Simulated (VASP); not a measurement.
# Zr3Pb (I4/mmm) in VASP: further runs

Runs on Zr3Pb. Level: PBEsol+D3(BJ). Tasks: single point.

All numbers are computed with VASP 6.6.1; they aren't measurements. Logs are shortened: lines on timing, memory, paths and dates and some standing lists are left out, and cuts for length are marked.

## (1) The cell of the first run

The structure is tetragonal, space group I4/mmm (No. 139). The conventional cell has a = 4.202 Å, b = 4.202 Å, c = 9.237 Å, α = 90.00°, β = 90.00°, γ = 90.00°. Zr (site symmetry -4m2) has 8 Zr at 2.97 to 3.12 Å and 4 Pb at 3.12 Å within 3.9 Å. Zr (site symmetry 4/mmm) has 4 Pb at 2.97 Å and 8 Zr at 3.12 Å within 3.9 Å. Within 3.9 Å of Pb (site symmetry 4/mmm) lie 12 Zr at 2.97 to 3.12 Å.

## (2) Single point, PBEsol+D3(BJ)

INCAR reads:

```
SYSTEM = Zr3Pb
PREC = Accurate ; ENCUT = 520
EDIFF = 1E-6 ; ISMEAR = -1
SIGMA = 0.15 ; LREAL = .False.
LASPH = .True. ; NELM = 80
ALGO = Normal ; ISIF = 2
LWAVE = .False. ; LCHARG = .True.
GGA = PS ; IVDW = 12
LELF = .True. ; LVHAR = .True.
NBANDS = 33
```

KPOINTS reads:

```
Automatic mesh
0
Gamma
  7 7 7
  0 0 0
```

POSCAR reads:

```
Zr3Pb
1.0
   -2.1008085775      2.1008085775      4.6185473452
    2.1008085775     -2.1008085775      4.6185473452
    2.1008085775      2.1008085775     -4.6185473452
Zr Pb
3 1
Direct
    0.7500000000      0.2500000000      0.5000000000
    0.2500000000      0.7500000000      0.5000000000
    0.5000000000      0.5000000000      0.0000000000
    0.0000000000      0.0000000000      0.0000000000
```

Potentials or basis: VASP PAW PBE potentials, release 64 (Zr_sv, Pb_d).

The run is started by

```bash
> cat potpaw_PBE.64/Zr_sv/POTCAR potpaw_PBE.64/Pb_d/POTCAR > POTCAR
> mpirun -np 1 vasp_std > vasp.out
```

OUTCAR:

```text
SYSTEM = Zr3Pb
   PREC = Accurate
   ENCUT = 520
   EDIFF = 1E-6
   ISMEAR = -1
   LREAL = .False.
   LASPH = .True.
   NELM = 80
   ISIF = 2
   GGA = PS
   IVDW = 12
 IVDW          = 12

 ion  position               nearest neighbor table
   1  0.750  0.250  0.500-   2 2.97   2 2.97   2 2.97   2 2.97   4 3.12   3 3.12   4 3.12   4 3.12
                             3 3.12   3 3.12   4 3.12   3 3.12
   2  0.250  0.750  0.500-   1 2.97   1 2.97   1 2.97   1 2.97   4 3.12   3 3.12   4 3.12   3 3.12
                             4 3.12   4 3.12   3 3.12   3 3.12
   3  0.500  0.500  0.000-   4 2.97   4 2.97   4 2.97   4 2.97   2 3.12   1 3.12   2 3.12   1 3.12
                             2 3.12   2 3.12   1 3.12   1 3.12
   4  0.000  0.000  0.000-   3 2.97   3 2.97   3 2.97   3 2.97   2 3.12   1 3.12   2 3.12   2 3.12
                             1 3.12   1 3.12   2 3.12   1 3.12

  LATTYP: Found a body centered tetragonal cell.
 ALAT       =     4.2016171550
 C/A-ratio  =     2.1984617707

  Lattice vectors:

 A1 = (  -2.1008085775,   2.1008085775,   4.6185473452)
 A2 = (   2.1008085775,  -2.1008085775,   4.6185473452)
 A3 = (   2.1008085775,   2.1008085775,  -4.6185473452)

Analysis of symmetry for initial positions (statically):
=====================================================================
 Subroutine PRICEL returns:
 Original cell was already a primitive cell.

 Routine SETGRP: Setting up the symmetry group for a
 body centered tetragonal supercell.

 Subroutine GETGRP returns: Found 16 space group operations
 (whereof 16 operations were pure point group operations)
 out of a pool of 16 trial point group operations.

The static configuration has the point symmetry D_4h.

Analysis of symmetry for dynamics (positions and initial velocities):
=====================================================================
 Subroutine PRICEL returns:
 Original cell was already a primitive cell.

 Routine SETGRP: Setting up the symmetry group for a
 body centered tetragonal supercell.

 Subroutine GETGRP returns: Found 16 space group operations
 (whereof 16 operations were pure point group operations)
 out of a pool of 16 trial point group operations.

The dynamic configuration has the point symmetry D_4h.

 Subroutine INISYM returns: Found 16 space group operations
 (whereof 16 operations are pure point group operations),
 and found     1 'primitive' translations

[... 90 lines left out ...]
   ISTART =      0    job   : 0-new  1-cont  2-samecut
   ICHARG =      2    charge: 1-file 2-atom 10-const
   ISPIN  =      1    spin polarized calculation?
   LNONCOLLINEAR =      F non collinear calculations
   LSORBIT =      F    spin-orbit coupling
   LASPH  =      T    aspherical Exc in radial PAW
   ENCUT  =  520.0 eV  38.22 Ry    6.18 a.u.  10.21 10.21 10.21*2*pi/ulx,y,z
   NELM   =     80;   NELMIN=  2; NELMDL= -5     # of ELM steps
   EDIFF  = 0.1E-05   stopping-criterion for ELM
   LREAL  =      F    real-space projection
[... 7 lines left out ...]
   TEBEG  =    0.0;   TEEND  =   0.0 temperature during run
   PSTRESS=    0.0 pullay stress
   NELECT =      50.0000    total number of electrons
   NUPDOWN=      -1.0000    fix difference up-down
   EMIN   =  10.00;   EMAX   =-10.00  energy-range for DOS
   EFERMI =   0.00;   METHOD = LEGACY
   ISMEAR =    -1;   SIGMA  =   0.15  broadening in eV -4-tet -1-fermi 0-gaus
   EFERMI_NEDOS =   21; number of points for ismear=-14 and -15
   IALGO  =     38    algorithm
   IMIX   =      4    mixing-type and parameters
     AMIX     =   0.40;   BMIX     =  1.00
     AMIX_MAG =   1.60;   BMIX_MAG =  1.00
  volume/ion in A,a.u.               =      20.38       137.55
  Fermi-wavevector in a.u.,A,eV,Ry     =   1.390866  2.628356 26.320593  1.934509
  Thomas-Fermi vector in A             =   2.514760
   LORBIT       =      0    0 simple, 1 ext, 2 COOP (PROOUT), +10 PAW based schemes
   GGA     = PS    functional components
   LHFCALC =     F    Hartree Fock is set to
   AEXX    =    0.0000 exact exchange contribution
   IVDW    =    12    specifies the selected vdW correction
   LEPSILON=     F    determine dielectric tensor
   LRPA    =     F    only Hartree local field effects (RPA)
 non-spin polarized calculation
  energy-cutoff  :      520.00
  volume of cell :       81.53
 maximum number of plane-waves:      2212
 NGX is ok and might be reduce to    42
   NGX = 21   NGY = 21   NGZ = 21

 number of electron      50.0000001 magnetization

 Free energy of the ion-electron system (eV)
  ---------------------------------------------------
  ext. energy  EPLUGINS =         0.00000000
  ---------------------------------------------------
  free energy    TOTEN  =       -31.88849792 eV

  energy without entropy =      -31.59468717  energy(sigma->0) =      -31.74159255

 E-fermi :  10.8615     XC(G=0): -11.9725

 val. band max:       10.8487271277   @ k =  -0.4286   0.4286   0.4286
 cond. band min:      10.8740375767   @ k =  -0.4286   0.2857  -0.0000
 fundamental gap:      0.0253104490
 Fermi energy:        10.8615295737

 k-point     1 :       0.0000    0.0000    0.0000
  band No.  band energies     occupation
      1     -37.6649      2.00000
      2     -37.4759      2.00000
      3     -37.3527      2.00000
      4     -16.1694      2.00000
      5     -16.0141      2.00000
      6     -16.0141      2.00000
[... 853 lines left out ...]
     32      14.4596      0.00000
     33      15.0302      0.00000

 [... further k-points ...]

------------------------ aborting loop because EDIFF is reached ----------------------------------------

 Edisp (eV)   -2.63638

 E8    (eV) :    -1.9380

  FORCE on cell =-STRESS in cart. coord.  units (eV):
  Direction    XX          YY          ZZ          XY          YZ          ZX
  --------------------------------------------------------------------------------------
  -------------------------------------------------------------------------------------
  Total       3.43543     3.43543     2.60236     0.00000     0.00000     0.00000
  in kB      67.50776    67.50776    51.13749     0.00000     0.00000     0.00000
  external pressure =       62.05 kB  Pullay stress =        0.00 kB

 VOLUME and BASIS-vectors are now :
 -----------------------------------------------------------------------------
  energy-cutoff  :      520.00
  volume of cell :       81.53
      direct lattice vectors                 reciprocal lattice vectors
    -2.100808578  2.100808578  4.618547345     0.000000000  0.238003598  0.108259148
     2.100808578 -2.100808578  4.618547345     0.238003598  0.000000000  0.108259148
     2.100808578  2.100808578 -4.618547345     0.238003598  0.238003598  0.000000000

 POSITION                                       TOTAL-FORCE (eV/Angst)
 -----------------------------------------------------------------------------------
      0.00000      2.10081      2.30927        -0.000000      0.000000      0.000000
      2.10081      0.00000      2.30927         0.000000     -0.000000     -0.000000
      0.00000      0.00000      4.61855        -0.000000     -0.000000      0.000000
      0.00000      0.00000      0.00000        -0.000000     -0.000000      0.000000
 -----------------------------------------------------------------------------------
    total drift:                               -0.000000     -0.000000      0.000000

  FREE ENERGIE OF THE ION-ELECTRON SYSTEM (eV)
  ---------------------------------------------------
  free  energy   TOTEN  =       -34.5248821232 eV

  energy  without entropy=      -34.2310713781  energy(sigma->0) =      -34.37797675
```

stdout:

```text
POSCAR found type information on POSCAR ZrPb
 POSCAR found :  2 types and       4 ions
 scaLAPACK will be used
 -----------------------------------------------------------------------------
|                                                                             |
|                                                                             |
|     You enforced a specific xc type in the INCAR file but a different       |
|     I HOPE YOU KNOW WHAT YOU ARE DOING!                                     |
|                                                                             |
 -----------------------------------------------------------------------------

 LDA part: xc-table for (Slater+PW92), standard interpolation
 POSCAR, INCAR and KPOINTS ok, starting setup
 FFT: planning ... GRIDC
 FFT: planning ... GRID_SOFT
 FFT: planning ... GRID
 WAVECAR not read
 entering main loop
```

It took 95 s on 1 thread of Intel Xeon 6975P-C (Granite Rapids), shared host; peak memory 0.31 GiB.

Results:

```yaml
Free_energy: -34.5249 eV
Pressure: 6.2 GPa
Band_gap_on_the_k_mesh: zero (bands 25 and 26 overlap by 0.73 eV)
Dispersion_energy_per_atom: -0.659 eV
```

Caveat: the cell stands under pressure; the PAW data sets were made with another functional, which shifts forces and pressure a little; spin-orbit coupling is left out, which moves the levels of the heavy elements.

## (3) Single point, PBEsol+D3(BJ)

This run uses another cell than the first one, of 21.31 Å³/atom.

INCAR reads:

```
SYSTEM = Zr3Pb
PREC     = Accurate       ! precision mode
ENCUT    = 520            ! plane-wave cutoff, eV
EDIFF    = 1E-6           ! SCF threshold, eV
ISMEAR   = -1             ! smearing method
SIGMA    = 0.15           ! smearing width, eV
LREAL    = .False.        ! projectors in reciprocal space
LASPH    = .True.         ! aspherical terms in the spheres
NELM     = 80             ! most SCF steps
ALGO     = Normal         ! electronic algorithm
ISIF     = 2              ! what is computed and relaxed
LWAVE    = .False.        ! write WAVECAR
LCHARG   = .False.        ! write CHGCAR
GGA      = PS             ! functional
IVDW     = 12             ! dispersion correction
NBANDS   = 33             ! bands
```

KPOINTS is that of step 2.

POSCAR reads:

```
Zr3Pb
1.0
   -2.1321685528      2.1321685528      4.6874910520
    2.1321685528     -2.1321685528      4.6874910520
    2.1321685528      2.1321685528     -4.6874910520
Zr Pb
3 1
Direct
    0.7500000000      0.2500000000      0.5000000000
    0.2500000000      0.7500000000      0.5000000000
    0.5000000000      0.5000000000      0.0000000000
    0.0000000000      0.0000000000      0.0000000000
```

Potentials or basis: VASP PAW PBE potentials, release 64 (Zr_sv, Pb_d).

The run is started by

```bash
> cat potpaw_PBE.64/Zr_sv/POTCAR potpaw_PBE.64/Pb_d/POTCAR > POTCAR
> mpirun -np 1 vasp_std > vasp.out
```

Wall time 91 s (1 thread of Intel Xeon 6975P-C (Granite Rapids), shared host); peak memory 0.3 GiB.

Results (log left out):

| Item | Value |
| --- | --- |
| Free energy | -34.6038 eV |
| Pressure | 0.6 GPa |
| Band gap on the k mesh | zero (bands 25 and 26 overlap by 0.71 eV) |
| Dispersion energy per atom | -0.630 eV |

Stress tensor (GPa, compression positive):
```
 1.00  0.00  0.00
 0.00  1.00  0.00
 0.00  0.00 -0.11
```

Levels at points of the mesh, in eV from the Fermi level:
```csv
k point,band 21,band 22,band 23,band 24,band 25,band 26,band 27,band 28,band 29,band 30
"(0.00, 0.00, 0.00)",-2.04,-2.04,-1.56,-0.64,0.07,0.36,0.36,1.02,2.00,2.04
```

Caveat: the PAW data sets were made with another functional, which shifts forces and pressure a little; spin-orbit coupling is left out, which moves the levels of the heavy elements.

## (4) Single point, PBEsol+D3(BJ)

This run uses another cell than the first one, of 22.24 Å³/atom.

INCAR reads:

```
  PREC = Accurate
  ENCUT = 520
  EDIFF = 1E-6
  ISMEAR = -1
  SIGMA = 0.15
  LREAL = F
  LASPH = T
  NELM = 80
  ALGO = Normal
  ISIF = 2
  LWAVE = F
  LCHARG = F
  GGA = PS
  IVDW = 12
  NBANDS = 33
```

KPOINTS reads:

```
regular mesh
0
Gamma
  7 7 7
```

POSCAR reads:

```
Zr3Pb
1.0
   -2.1626322193      2.1626322193      4.7544642583
    2.1626322193     -2.1626322193      4.7544642583
    2.1626322193      2.1626322193     -4.7544642583
Zr Pb
3 1
Direct
    0.7500000000      0.2500000000      0.5000000000
    0.2500000000      0.7500000000      0.5000000000
    0.5000000000      0.5000000000      0.0000000000
    0.0000000000      0.0000000000      0.0000000000
```

The run is started by

```bash
> cat potpaw_PBE.64/Zr_sv/POTCAR potpaw_PBE.64/Pb_d/POTCAR > POTCAR
> mpirun -np 1 vasp_std > vasp.out
```

Wall time 92 s (1 thread of Intel Xeon 6975P-C (Granite Rapids), shared host); peak memory 0.31 GiB.

Results (log left out):

```
Free energy                : -34.5666 eV
Pressure                   : -3.9 GPa
Band gap on the k mesh     : zero (bands 25 and 26 overlap by 0.69 eV)
Dispersion energy per atom : -0.603 eV
```

Stress tensor (GPa, compression positive):
```
-3.63  0.00  0.00
 0.00 -3.63  0.00
 0.00  0.00 -4.34
```

Levels at points of the mesh, in eV from the Fermi level:
| k point | band 22 | band 23 | band 24 | band 25 | band 26 | band 27 | band 28 | band 29 |
| --- | --- | --- | --- | --- | --- | --- | --- | --- |
| (0.00, 0.00, 0.00) | -1.95 | -1.45 | -0.61 | -0.01 | 0.35 | 0.35 | 0.87 | 1.94 |

Caveat: the cell stands under tension; the PAW data sets were made with another functional, which shifts forces and pressure a little; spin-orbit coupling is left out, which moves the levels of the heavy elements.

## (5) Single point, PBEsol+D3(BJ)

This run uses another cell than the first one, of 23.16 Å³/atom.

INCAR reads:

```
SYSTEM = Zr3Pb
PREC     = Accurate       ! precision mode
ENCUT    = 520            ! plane-wave cutoff, eV
EDIFF    = 1E-7           ! SCF threshold, eV
ISMEAR   = -1             ! smearing method
SIGMA    = 0.15           ! smearing width, eV
LREAL    = .FALSE.        ! projectors in reciprocal space
LASPH    = .TRUE.         ! aspherical terms in the spheres
NELM     = 100            ! most SCF steps
ALGO     = Normal         ! electronic algorithm
ISIF     = 2              ! what is computed and relaxed
LWAVE    = .FALSE.        ! write WAVECAR
LCHARG   = .FALSE.        ! write CHGCAR
GGA      = PS             ! functional
IVDW     = 12             ! dispersion correction
NBANDS   = 33             ! bands
```

KPOINTS reads:

```
regular mesh
0
G
  7 7 7
  0 0 0
```

POSCAR reads:

```
Zr3Pb
1.0
   -2.1922610000      2.1922610000      4.8196020000
    2.1922610000     -2.1922610000      4.8196020000
    2.1922610000      2.1922610000     -4.8196020000
Zr Pb
3 1
Direct
    0.7500000000      0.2500000000      0.5000000000
    0.2500000000      0.7500000000      0.5000000000
    0.5000000000      0.5000000000      0.0000000000
    0.0000000000      0.0000000000      0.0000000000
```

The run is started by

```bash
> cat potpaw_PBE.64/Zr_sv/POTCAR potpaw_PBE.64/Pb_d/POTCAR > POTCAR
> mpirun -np 1 vasp_std > vasp.out
```

Run time: 2.1 min. Hardware: 1 thread of Intel Xeon 6975P-C (Granite Rapids), shared host; peak memory 0.37 GiB.

The run converged. Its results:

| Item | Value |
| --- | --- |
| Free energy | -34.4356 eV |
| Pressure | -7.5 GPa |
| Band gap on the k mesh | zero (bands 25 and 26 overlap by 0.67 eV) |
| Dispersion energy per atom | -0.579 eV |

Stress tensor (GPa, compression positive):
```
-7.36  0.00  0.00
 0.00 -7.36  0.00
 0.00  0.00 -7.78
```

Levels at points of the mesh, in eV from the Fermi level:
| k point | band 22 | band 23 | band 24 | band 25 | band 26 | band 27 | band 28 | band 29 |
| --- | --- | --- | --- | --- | --- | --- | --- | --- |
| (0.00, 0.00, 0.00) | -1.87 | -1.36 | -0.57 | -0.07 | 0.34 | 0.34 | 0.74 | 1.86 |

Caveat: the cell stands under tension; the PAW data sets were made with another functional, which shifts forces and pressure a little; spin-orbit coupling is left out, which moves the levels of the heavy elements.

## (6) Overview

| cell | gap on the mesh (eV) | pressure (GPa) |
| --- | --- | --- |
| a = 5.492 Å, angles 135.0, 135.0, 65.5°, 4 atoms | none | 6.2 |
| a = 5.574 Å, angles 135.0, 135.0, 65.5°, 4 atoms | none | 0.6 |
| a = 5.653 Å, angles 135.0, 135.0, 65.5°, 4 atoms | none | -3.9 |
| a = 5.731 Å, angles 135.0, 135.0, 65.5°, 4 atoms | none | -7.5 |

Alike in all rows: task single point; level PBEsol+D3(BJ); potentials or basis VASP PAW PBE potentials, release 64 (Zr_sv, Pb_d); no spin polarisation; k mesh 7 × 7 × 7; cutoff (eV) 520; smearing fermi-dirac 0.15 eV.

Caveats: the PAW data sets were made with another functional, which shifts forces and pressure a little; spin-orbit coupling is left out, which moves the levels of the heavy elements; the cell stands under tension (at least some runs); the cell stands under pressure (at least some runs).

Total energies depend on the potentials used, so only differences within one code and one set of settings carry meaning.

The gap in the log of VASP goes by the Fermi energy; the results here count the filled bands.